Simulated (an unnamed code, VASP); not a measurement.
# NbRh in two plane-wave programs, part 2 of 3

One calculation is typed for both programs; each brings its own data sets and cutoff. How far apart do they land? The structure shown is the end of the VASP relaxation below.

VASP 6.6.1 and the unnamed code.

So far: Set-up; VASP: relaxation, PBEsol with D3(BJ).

### 3. The unnamed code: single point, PBEsol with D3(BJ)

Level of this step: the unnamed code beside VASP: Kohn-Sham DFT, plane waves, PBEsol with D3(BJ) (unnamed code).

The unnamed code runs on its default PAW (the set named soft_2) files.

The same cell, functional, mesh and smearing now go to the unnamed code, which takes its cutoff from its data sets.

input.yaml

```yaml
crystal:
  lattice:
    - [2.813, 0.0, 0.0]
    - [0.0, 4.808, 0.0]
    - [0.0, 0.0, 26.275]
  atoms:
    - { symbol: Nb, position: [0.0, 0.182, 0.28544244] }
    - { symbol: Nb, position: [0.0, 0.818, 0.37126546] }
    - { symbol: Nb, position: [0.0, 0.182, 0.45708849] }
    - { symbol: Nb, position: [0.0, 0.797552, 0.54095001] }
    - { symbol: Nb, position: [0.0, 0.19403405, 0.62539835] }
    - { symbol: Nb, position: [0.0, 0.76553147, 0.71363566] }
    - { symbol: Rh, position: [0.5, 0.672, 0.28544244] }
    - { symbol: Rh, position: [0.5, 0.328, 0.37126546] }
    - { symbol: Rh, position: [0.5, 0.672, 0.45708849] }
    - { symbol: Rh, position: [0.5, 0.30840917, 0.5428371] }
    - { symbol: Rh, position: [0.5, 0.68812291, 0.63013698] }
    - { symbol: Rh, position: [0.5, 0.27257054, 0.70857137] }
hamiltonian:
  xc: pbesol
  pseudopotentials: { kind: paw }
  dispersion: d3bj
kpoints:
  mp_grid: { grid: [7, 4, 1] }
scf:
  occupations: { method: methfessel_paxton, width: 0.05 }
  n_extra_bands: 7
efield:
  axis: 3
  dipole_correction: true
  ramp_width: 0.04
output:
  forces: true
  eigenvalues: true
```

Command:

```sh
dft run input.yaml --threads 4 --pin off --max-ram 9216MiB --backend cpu --events-out ev --progress --plain --runs-dir out
```

Numbers of over 12 decimals in the logs are rounded to 6 here.

The log of the run:

```text
scf.n_extra_bands = 7 over 90 filled bands (N_el = 180.0): the run solves 97 bands
Engine: dft, aarch64-unknown-linux-gnu
Pseudopotentials: kind: paw
Pseudopotential: Nb, paw, valence charge 13, recommended cutoff 420 eV (normal), Nb.paw
Pseudopotential: Rh, paw, valence charge 17, recommended cutoff 420 eV (normal), Rh.paw
Functional definition: PBEsol
  exchange = pbesol_x
  correlation = pbesol_c
Crystal: 12 atoms, lattice volume = 355.367 Å³
Basis set: ecut = 420 eV, 6983 PW (Γ), exchange–correlation on 40×72×360 points (8 copies of the dense FFT grid, shifted against one another)
Bands: 97, of which v1, the nominal top of the filled ones, is band 90 counted from 1 (89 counted from 0)
Symmetry: 2 space group operations
Space group: Pm (ITA 6), of the structure as read, at distance tolerance 7.1e-5 Å
k-points: 12 of 28 (time reversal used)
Non-local potential: Nb, projectors of the file, l = 0: 3, l = 1: 2, l = 2: 2, l = 3: 1
Non-local potential: Rh, projectors of the file, l = 0: 3, l = 1: 2, l = 2: 2, l = 3: 1
PAW form: soft (Blöchl's): semilocal exchange-correlation on the pseudo side does not see the compensation charge
PAW frozen core: Nb, regenerated for the run's functional, and the local potential with it (the file was generated under x = pbe(κ = 0.804, μ = 0.219515), c = pbe(β = 0.066725))
PAW frozen core: Rh, regenerated for the run's functional, and the local potential with it (the file was generated under x = pbe(κ = 0.804, μ = 0.219515), c = pbe(β = 0.066725))
PAW one-centre angular grid: Nb, 590 points (default); XC on 64 Gauss nodes
PAW one-centre angular grid: Rh, 590 points (default); XC on 64 Gauss nodes
Initial density: superposition of atomic densities (neutral atoms: chi_scale 0, normalization atom), corrected by the library's trained network
Initial wavefunctions: pseudopotential atomic-orbital guess
Functional: x = pbesol(κ = 0.804, μ = 0.123457), c = pbesol(β = 0.046)
SCF iter   1: F=—  HF=-65012.615048 eV  |F-HF|=—  |Δ(HF+E_count)|=         —  Δρ=1.11e-2  dr2=9.64e0  ethr=1.77e-3  p=-0.003 e·Å  D=-1.35e-3 V/Å  ΔV_dip=0.04 eV  dr2_dipole=2.48e0  V_vac-E_F(+/−)=4.79/4.76 eV  ⟨swp⟩=8.3  Hψ=5702  notcnv=0
efield: sawtooth ramp at fractional position 0.9795 (placed from the atoms, in the widest stretch of the axis that holds none; the zero of the levels goes with the place), width 0.0400; the density the first Hamiltonian is built on has a dipole p = -0.003 e·Å; the dipole correction subtracts the counter field D = -1.35e-3 V/Å, which shifts the + side's vacuum level by +0.04 eV against the − side's; the planar-averaged density in the ramp window peaks in size at 3.3e-5 e/Å³
preconditioner: auto → LDOS  [metal: Δε(μ)=0.021 eV  Ē_g=3.468 eV  σ=0.050 eV  W_gap=0.34  n_scr=72 (ndim 8)  ℏωp=18.1 eV  f_vac=0.439  D(μ)=13.37/eV (n_scr^D=92)  β→1.0]
SCF iter   2: F=—  HF=-65012.506998 eV  |F-HF|=—  |Δ(HF+E_count)|=   1.08e-1  S|Δr|=    0.00e0  Δρ=7.87e-3  dr2=1.92e0  ethr=1.77e-3  p=0.021 e·Å  D=1.09e-2 V/Å  ΔV_dip=-0.29 eV  dr2_dipole=8.68e-1  V_vac-E_F(+/−)=4.27/4.56 eV  ⟨swp⟩=1.9  Hψ=1488  notcnv=0  defer=19
SCF iter   3: F=—  HF=-65012.465895 eV  |F-HF|=—  |Δ(HF+E_count)|=   4.11e-2  S|Δr|=    0.00e0  Δρ=1.67e-3  dr2=2.76e-2  ethr=1.07e-3  p=0.011 e·Å  D=5.75e-3 V/Å  ΔV_dip=-0.15 eV  dr2_dipole=1.53e-4  V_vac-E_F(+/−)=4.45/4.60 eV  ⟨swp⟩=1.9  Hψ=1195  notcnv=0  defer=19
SCF iter   4: F=—  HF=-65012.470086 eV  |F-HF|=—  |Δ(HF+E_count)|=   4.19e-3  S|Δr|=    0.00e0  Δρ=9.66e-4  dr2=2.13e-2  ethr=1.53e-5  p=0.011 e·Å  D=5.85e-3 V/Å  ΔV_dip=-0.15 eV  dr2_dipole=2.35e-4  V_vac-E_F(+/−)=4.42/4.58 eV  ⟨swp⟩=2.0  Hψ=1668  notcnv=0  defer=19
SCF iter   5: F=—  HF=-65012.469908 eV  |F-HF|=—  |Δ(HF+E_count)|=   1.78e-4  S|Δr|=    0.00e0  Δρ=4.19e-4  dr2=1.77e-3  ethr=1.18e-5  p=0.012 e·Å  D=6.13e-3 V/Å  ΔV_dip=-0.16 eV  dr2_dipole=5.13e-4  V_vac-E_F(+/−)=4.40/4.57 eV  ⟨swp⟩=2.0  Hψ=1325  notcnv=0  defer=19
SCF iter   6: F=—  HF=-65012.470016 eV  |F-HF|=—  |Δ(HF+E_count)|=   1.08e-4  S|Δr|=    0.00e0  Δρ=1.88e-4  dr2=5.11e-4  ethr=9.84e-7  p=0.012 e·Å  D=6.13e-3 V/Å  ΔV_dip=-0.16 eV  dr2_dipole=2.10e-4  V_vac-E_F(+/−)=4.40/4.56 eV  ⟨swp⟩=2.2  Hψ=1582  notcnv=0  defer=19
SCF iter   7: F=—  HF=-65012.470025 eV  |F-HF|=—  |Δ(HF+E_count)|=   9.17e-6  S|Δr|=    0.00e0  Δρ=6.64e-5  dr2=3.21e-5  ethr=2.84e-7  p=0.012 e·Å  D=6.16e-3 V/Å  ΔV_dip=-0.16 eV  dr2_dipole=2.98e-6  V_vac-E_F(+/−)=4.40/4.56 eV  ⟨swp⟩=2.0  Hψ=1545  notcnv=0  defer=19
SCF iter   8: F=—  HF=-65012.469890 eV  |F-HF|=—  |Δ(HF+E_count)|=   1.35e-4  S|Δr|=    0.00e0  Δρ=2.23e-5  dr2=2.66e-6  ethr=1.78e-8  p=0.012 e·Å  D=6.21e-3 V/Å  ΔV_dip=-0.16 eV  dr2_dipole=2.66e-8  V_vac-E_F(+/−)=4.40/4.56 eV  ⟨swp⟩=2.8  Hψ=1731  notcnv=0  defer=19
SCF iter   9: F=—  HF=-65012.469893 eV  |F-HF|=—  |Δ(HF+E_count)|=   2.99e-6  S|Δr|=    0.00e0  Δρ=8.24e-6  dr2=4.70e-7  ethr=1.48e-9  p=0.012 e·Å  D=6.26e-3 V/Å  ΔV_dip=-0.16 eV  dr2_dipole=1.34e-9  V_vac-E_F(+/−)=4.40/4.56 eV  ⟨swp⟩=2.3  Hψ=1787  notcnv=0  defer=19
SCF iter  10: F=-65012.469893 eV  HF=-65012.469893 eV  |F-HF|=7.64e-8  |Δ(HF+E_count)|=   3.08e-7  S|Δr|=    0.00e0  Δρ=3.35e-6  dr2=5.80e-8  ethr=5.56e-11  p=0.012 e·Å  D=6.28e-3 V/Å  ΔV_dip=-0.16 eV  dr2_dipole=1.45e-8  V_vac-E_F(+/−)=4.40/4.56 eV  ⟨swp⟩=10.3  Hψ=5105  notcnv=0
SCF 1 converged in 10 iterations: F = -65012.469893 eV  dr2 = 5.80e-8
  greatest PAW one-centre occupation: 1.000 electrons in one spin orbital (limit 2), on the Rh atom at site 9 (counted from 0), in its partial waves of l = 0
SCF converged after 10 iterations
Stability not checked: this state was not tested for a lower state beside it, because cold or Methfessel-Paxton smearing, or corrected tetrahedra, fill the levels in a way that the test cannot read (fill_not_monotonic; see scf.lower_state_search)
Free energy (F): -65012.469893 eV
Harris-Foulkes:  -65012.469893 eV  (|F-HF|=7.64e-8)
Internal energy: -65012.467692 eV  (E = F + TS)
E sigma→0 (E₀):  -65012.469343 eV
Entropy (-TS):   -0.002201 eV (-0.183 meV/atom)
Fermi energy:    8.616325 eV
Step filling:    the computed levels leave a gap of 0.0103 eV = 0.2 smearing widths at the electron count; against every level under it full and every level over it empty, smearing changes F+E_penalty+E_count by -2.219 meV and its σ→0 estimate by -1.669 meV
Dipole field:    D = 0.006400 V/Å  (p = 0.012568 e·Å, saw-weighted, corrected)
Work function:   Φ+ = 4.3950 eV   Φ− = 4.5632 eV
Levels:          The Fermi level and band energies are counted from a zero that moves with the ramp; work functions are not
--- Per-component energies (eV) ---
  E_band       = -3059.259820
  E_kinetic    = 5815.498761
  E_local      = -245265.252880  (includes V_loc(G=0)·N_el)
  E_nonlocal   = 2867.070631
  E_hartree    = 119376.617853
  E_xc         = -2371.762568
  E_vxc        = -2944.300759  (∫ρ·V_xc dr)
  E_paw        = -39250.451074  (= ΣΔE_a)
  E_vpaw       = -2285.493028  (= ΣTr[D̂ρ^β])
  E_aug_tail   = 0.005055  (compensation charges beyond the density's cutoff)
  E_efield     = 0.000040  (sawtooth field / dipole correction)
  E_vefield    = 0.013040  (∫n·V_field dr)
  E_ewald      = 93819.799307
  E_disp       = -6.782270  (pairwise vdW)
  E_core_change = 2.789452  (= ΣΔE_core)
  E_smearing   = -0.002201  (= −TS)
  E_closure    = -0.000000  (closes the sum)
  Σ components = -65012.469893   (vs F -65012.469893, Δ=0.00e0)
--- Forces (eV/Å), atoms counted from 1 ---
  atom   1  Nb     0.00000000     0.16567039     0.78231737
  atom   2  Nb     0.00000000    -0.28859139    -0.16057693
  atom   3  Nb     0.00000000     0.19378754    -0.12122292
  atom   4  Nb     0.00000000    -0.00856823     0.00520386
  atom   5  Nb     0.00000000    -0.01004990    -0.02135726
  atom   6  Nb     0.00000000    -0.01600904    -0.00775932
  atom   7  Rh     0.00000000     0.37335525     0.34097097
  atom   8  Rh     0.00000000    -0.79658183    -0.52104094
  atom   9  Rh     0.00000000     0.43365066    -0.25194162
  atom  10  Rh     0.00000000    -0.01133062    -0.00759801
  atom  11  Rh     0.00000000    -0.01231064    -0.00690237
  atom  12  Rh     0.00000000    -0.02302763    -0.03009560
  max |Σ_I F_I| component: 5.44e-6 eV/Å
--- Band table (eV; the first three rows and the last of 12) ---
  k-point 0: bands = [... 86 lower, 7.8607, 7.9352, 8.0443, 8.3424, 8.6836, 8.8365, 8.9734, 9.2167, ... 3 higher]
  k-point 1: bands = [... 86 lower, 7.6982, 7.8044, 7.9081, 7.9186, 8.0343, 8.1629, 8.2648, 8.5121, ... 3 higher]
  k-point 2: bands = [... 86 lower, 7.4487, 7.4840, 7.5452, 7.6610, 7.7259, 7.7837, 7.8324, 7.9227, ... 3 higher]
  k-point 11: bands = [... 86 lower, 9.1176, 9.2358, 9.5167, 9.6074, 9.7720, 10.0365, 10.1144, 10.1353, ... 3 higher]
```

Run time: 19 s. Hardware: 4 threads of Arm Neoverse V2, shared host; peak memory 1.1 GiB.

Reading the cycles: dr2 is the Hartree energy of the density residual (eV), the measure of convergence; HF is the Harris–Foulkes estimate of the energy, which meets the free energy F at convergence.

### 4. Differences

Known differences besides the potentials themselves: the data sets hold 180 valence electrons in the unnamed code (default PAW (the set named soft_2) files) and 168 in VASP; the cutoff is 420 eV in the unnamed code and 300 eV in VASP (PREC = Normal); the unnamed code makes its cores anew for this functional, VASP keeps those of its PBE data sets; VASP leaves aspherical gradient terms in its spheres out (LASPH is not set), the unnamed code keeps them. Total energies have different zeros and are not compared.

Forces on 8 of the 12 atoms, those with the largest forces and the largest differences (eV/Å; atoms numbered as in POSCAR):

```
atom        unnamed x, y, z           VASP x, y, z
 Nb1    0.000, 0.166, 0.782    0.000, 0.156, 0.773
 Nb2  0.000, -0.289, -0.161  0.000, -0.285, -0.160
 Nb3   0.000, 0.194, -0.121   0.000, 0.185, -0.109
 Nb6  0.000, -0.016, -0.008   0.000, -0.005, 0.006
 Rh7    0.000, 0.373, 0.341    0.000, 0.379, 0.333
 Rh8  0.000, -0.797, -0.521  0.000, -0.801, -0.528
 Rh9   0.000, 0.434, -0.252   0.000, 0.435, -0.262
Rh12  0.000, -0.023, -0.030  0.000, -0.020, -0.012
```

The forces differ by 6.5 meV/Å r.m.s., which is 2.6 % of the r.m.s. force of 0.25 eV/Å (both taken over all components, held atoms included). VASP's last cycles still show a density residual of 5e-03, so its state may not be settled.

### 5. VASP: band structure, PBEsol with D3(BJ)

A single point gives forces, pressure and levels at one fixed geometry, so differences don't come from the geometry; what else differs is listed under the comparison.

INCAR

```
SYSTEM = NbRh
PREC = Normal
ENCUT = 300
EDIFF = 1E-06
NELM = 120
ISMEAR = 1
SIGMA = 0.05
LREAL = .FALSE.
ALGO = Fast
GGA = PS
IVDW = 12
NBANDS = 120
LORBIT = 11
LWAVE = .TRUE.
LCHARG = .TRUE.
IDIPOL = 3
LDIPOL = .TRUE.
DIPOL = 0.5 0.5 0.499
LVHAR = .TRUE.
LVACPOTAV = .TRUE.
LELF = .TRUE.
NEDOS = 1500
```

POSCAR

```
NbRh
1.0
    2.8130000000      0.0000000000      0.0000000000
    0.0000000000      4.8080000000      0.0000000000
    0.0000000000      0.0000000000     26.2750000000
Nb Rh
6 6
Direct
    0.0000000000      0.1820000000      0.2854424400
    0.0000000000      0.8180000000      0.3712654600
    0.0000000000      0.1820000000      0.4570884900
    0.0000000000      0.7975519970      0.5409500148
    0.0000000000      0.1940340450      0.6253983463
    0.0000000000      0.7655314720      0.7136356618
    0.5000000000      0.6720000000      0.2854424400
    0.5000000000      0.3280000000      0.3712654600
    0.5000000000      0.6720000000      0.4570884900
    0.5000000000      0.3084091704      0.5428371040
    0.5000000000      0.6881229144      0.6301369755
    0.5000000000      0.2725705425      0.7085713658
```

KPOINTS

```
Automatic mesh
0
Gamma
7 4 1
0 0 0
```

KPOINTS_OPT

```
Line mode
14
Line-mode
Reciprocal
  0.00000000   0.00000000   0.00000000 GAMMA
  0.50000000   0.00000000   0.00000000 X

  0.50000000   0.00000000   0.00000000 X
  0.50000000   0.50000000   0.00000000 S

  0.50000000   0.50000000   0.00000000 S
  0.00000000   0.50000000   0.00000000 Y

  0.00000000   0.50000000   0.00000000 Y
  0.00000000   0.00000000   0.00000000 GAMMA

  0.00000000   0.00000000   0.00000000 GAMMA
  0.50000000   0.50000000   0.00000000 S
```

PAW data sets: Nb_sv and Rh_pv (PBE family, release 64).

Command:

```sh
mpirun -np 2 vasp_std
```

The log of the run:

```text
[banner, memory and clock lines left out]
running    2 mpi-ranks, on    1 nodes
[...]
[... a notice as in an earlier step ...]

 LDA part: xc-table for (Slater+PW92), standard interpolation
 POSCAR, INCAR and KPOINTS ok, starting setup
[...]
entering main loop
       N       E                     dE             d eps       ncg     rms          rms(c)
DAV:   1     0.151936254455E+04    0.15194E+04   -0.80056E+04  3416   0.968E+02
DAV:   2    -0.246410010419E+02   -0.15440E+04   -0.14901E+04  3336   0.414E+02
DAV:   3    -0.113882561769E+03   -0.89242E+02   -0.85707E+02  4120   0.851E+01
DAV:   4    -0.123716810096E+03   -0.98342E+01   -0.97039E+01  5152   0.224E+01
[...]
RMM:  17    -0.115055527524E+03    0.20430E-02   -0.32158E-02  4784   0.472E-01    0.936E-01
RMM:  18    -0.115047731327E+03    0.77962E-02   -0.32425E-02  4689   0.450E-01    0.492E-01
RMM:  19    -0.115045317153E+03    0.24142E-02   -0.11792E-02  4921   0.271E-01    0.278E-01
WARNING in EDDRMM: call to ZHEGV failed, returncode =   8  4     24
[...]
|     workfunction values.                                                    |
|                                                                             |

   1 F= -.12182728E+03 E0= -.12182655E+03  d E =-.221528E-02
 Start KPOINTS_OPT (optional k-point list driver)
k-point batch [1-12\70]
       N       E                     dE             ncg
DAV:   1    -0.160785718974E+05   -0.39702E+05     3432
DAV:   2    -0.343982839735E+05   -0.18320E+05     3296
DAV:   3    -0.355218733949E+05   -0.11236E+04     4112
DAV:   4    -0.356351838471E+05   -0.11331E+03     5008
[...]
DAV:   9    -0.356428734214E+05   -0.28026E-04     3216
DAV:  10    -0.356428734234E+05   -0.19945E-05     2448
DAV:  11    -0.356428734236E+05   -0.20659E-06     1976
[...]
k-point batch [61-70\70]
       N       E                     dE             ncg
DAV:   1    -0.130554796238E+05   -0.51090E+05     2856
DAV:   2    -0.278900555960E+05   -0.14835E+05     2776
DAV:   3    -0.287863470467E+05   -0.89629E+03     3344
DAV:   4    -0.288883540593E+05   -0.10201E+03     4376
[...]
DAV:   8    -0.288946206263E+05   -0.24770E-03     3416
DAV:   9    -0.288946206395E+05   -0.13172E-04     2520
DAV:  10    -0.288946206404E+05   -0.88256E-06     1840
 writing wavefunctions
```

Hardware: 2 MPI ranks of AMD EPYC 7R43 (Zen 3), shared host.

[end of part 2 of 3]

[Lines on the potential files, build, host, timing and source positions are cut from VASP's logs without a mark.]

[Logs are printed without paths, hosts, clocks, repeated set-up lines and the standing remarks that a program may print on its own settings, such as how far it seeks lower states.]

[Hosts, paths, dates, database ids (printed as entryN), source tags and the programs' standing remarks are cut or masked in the printed files.]
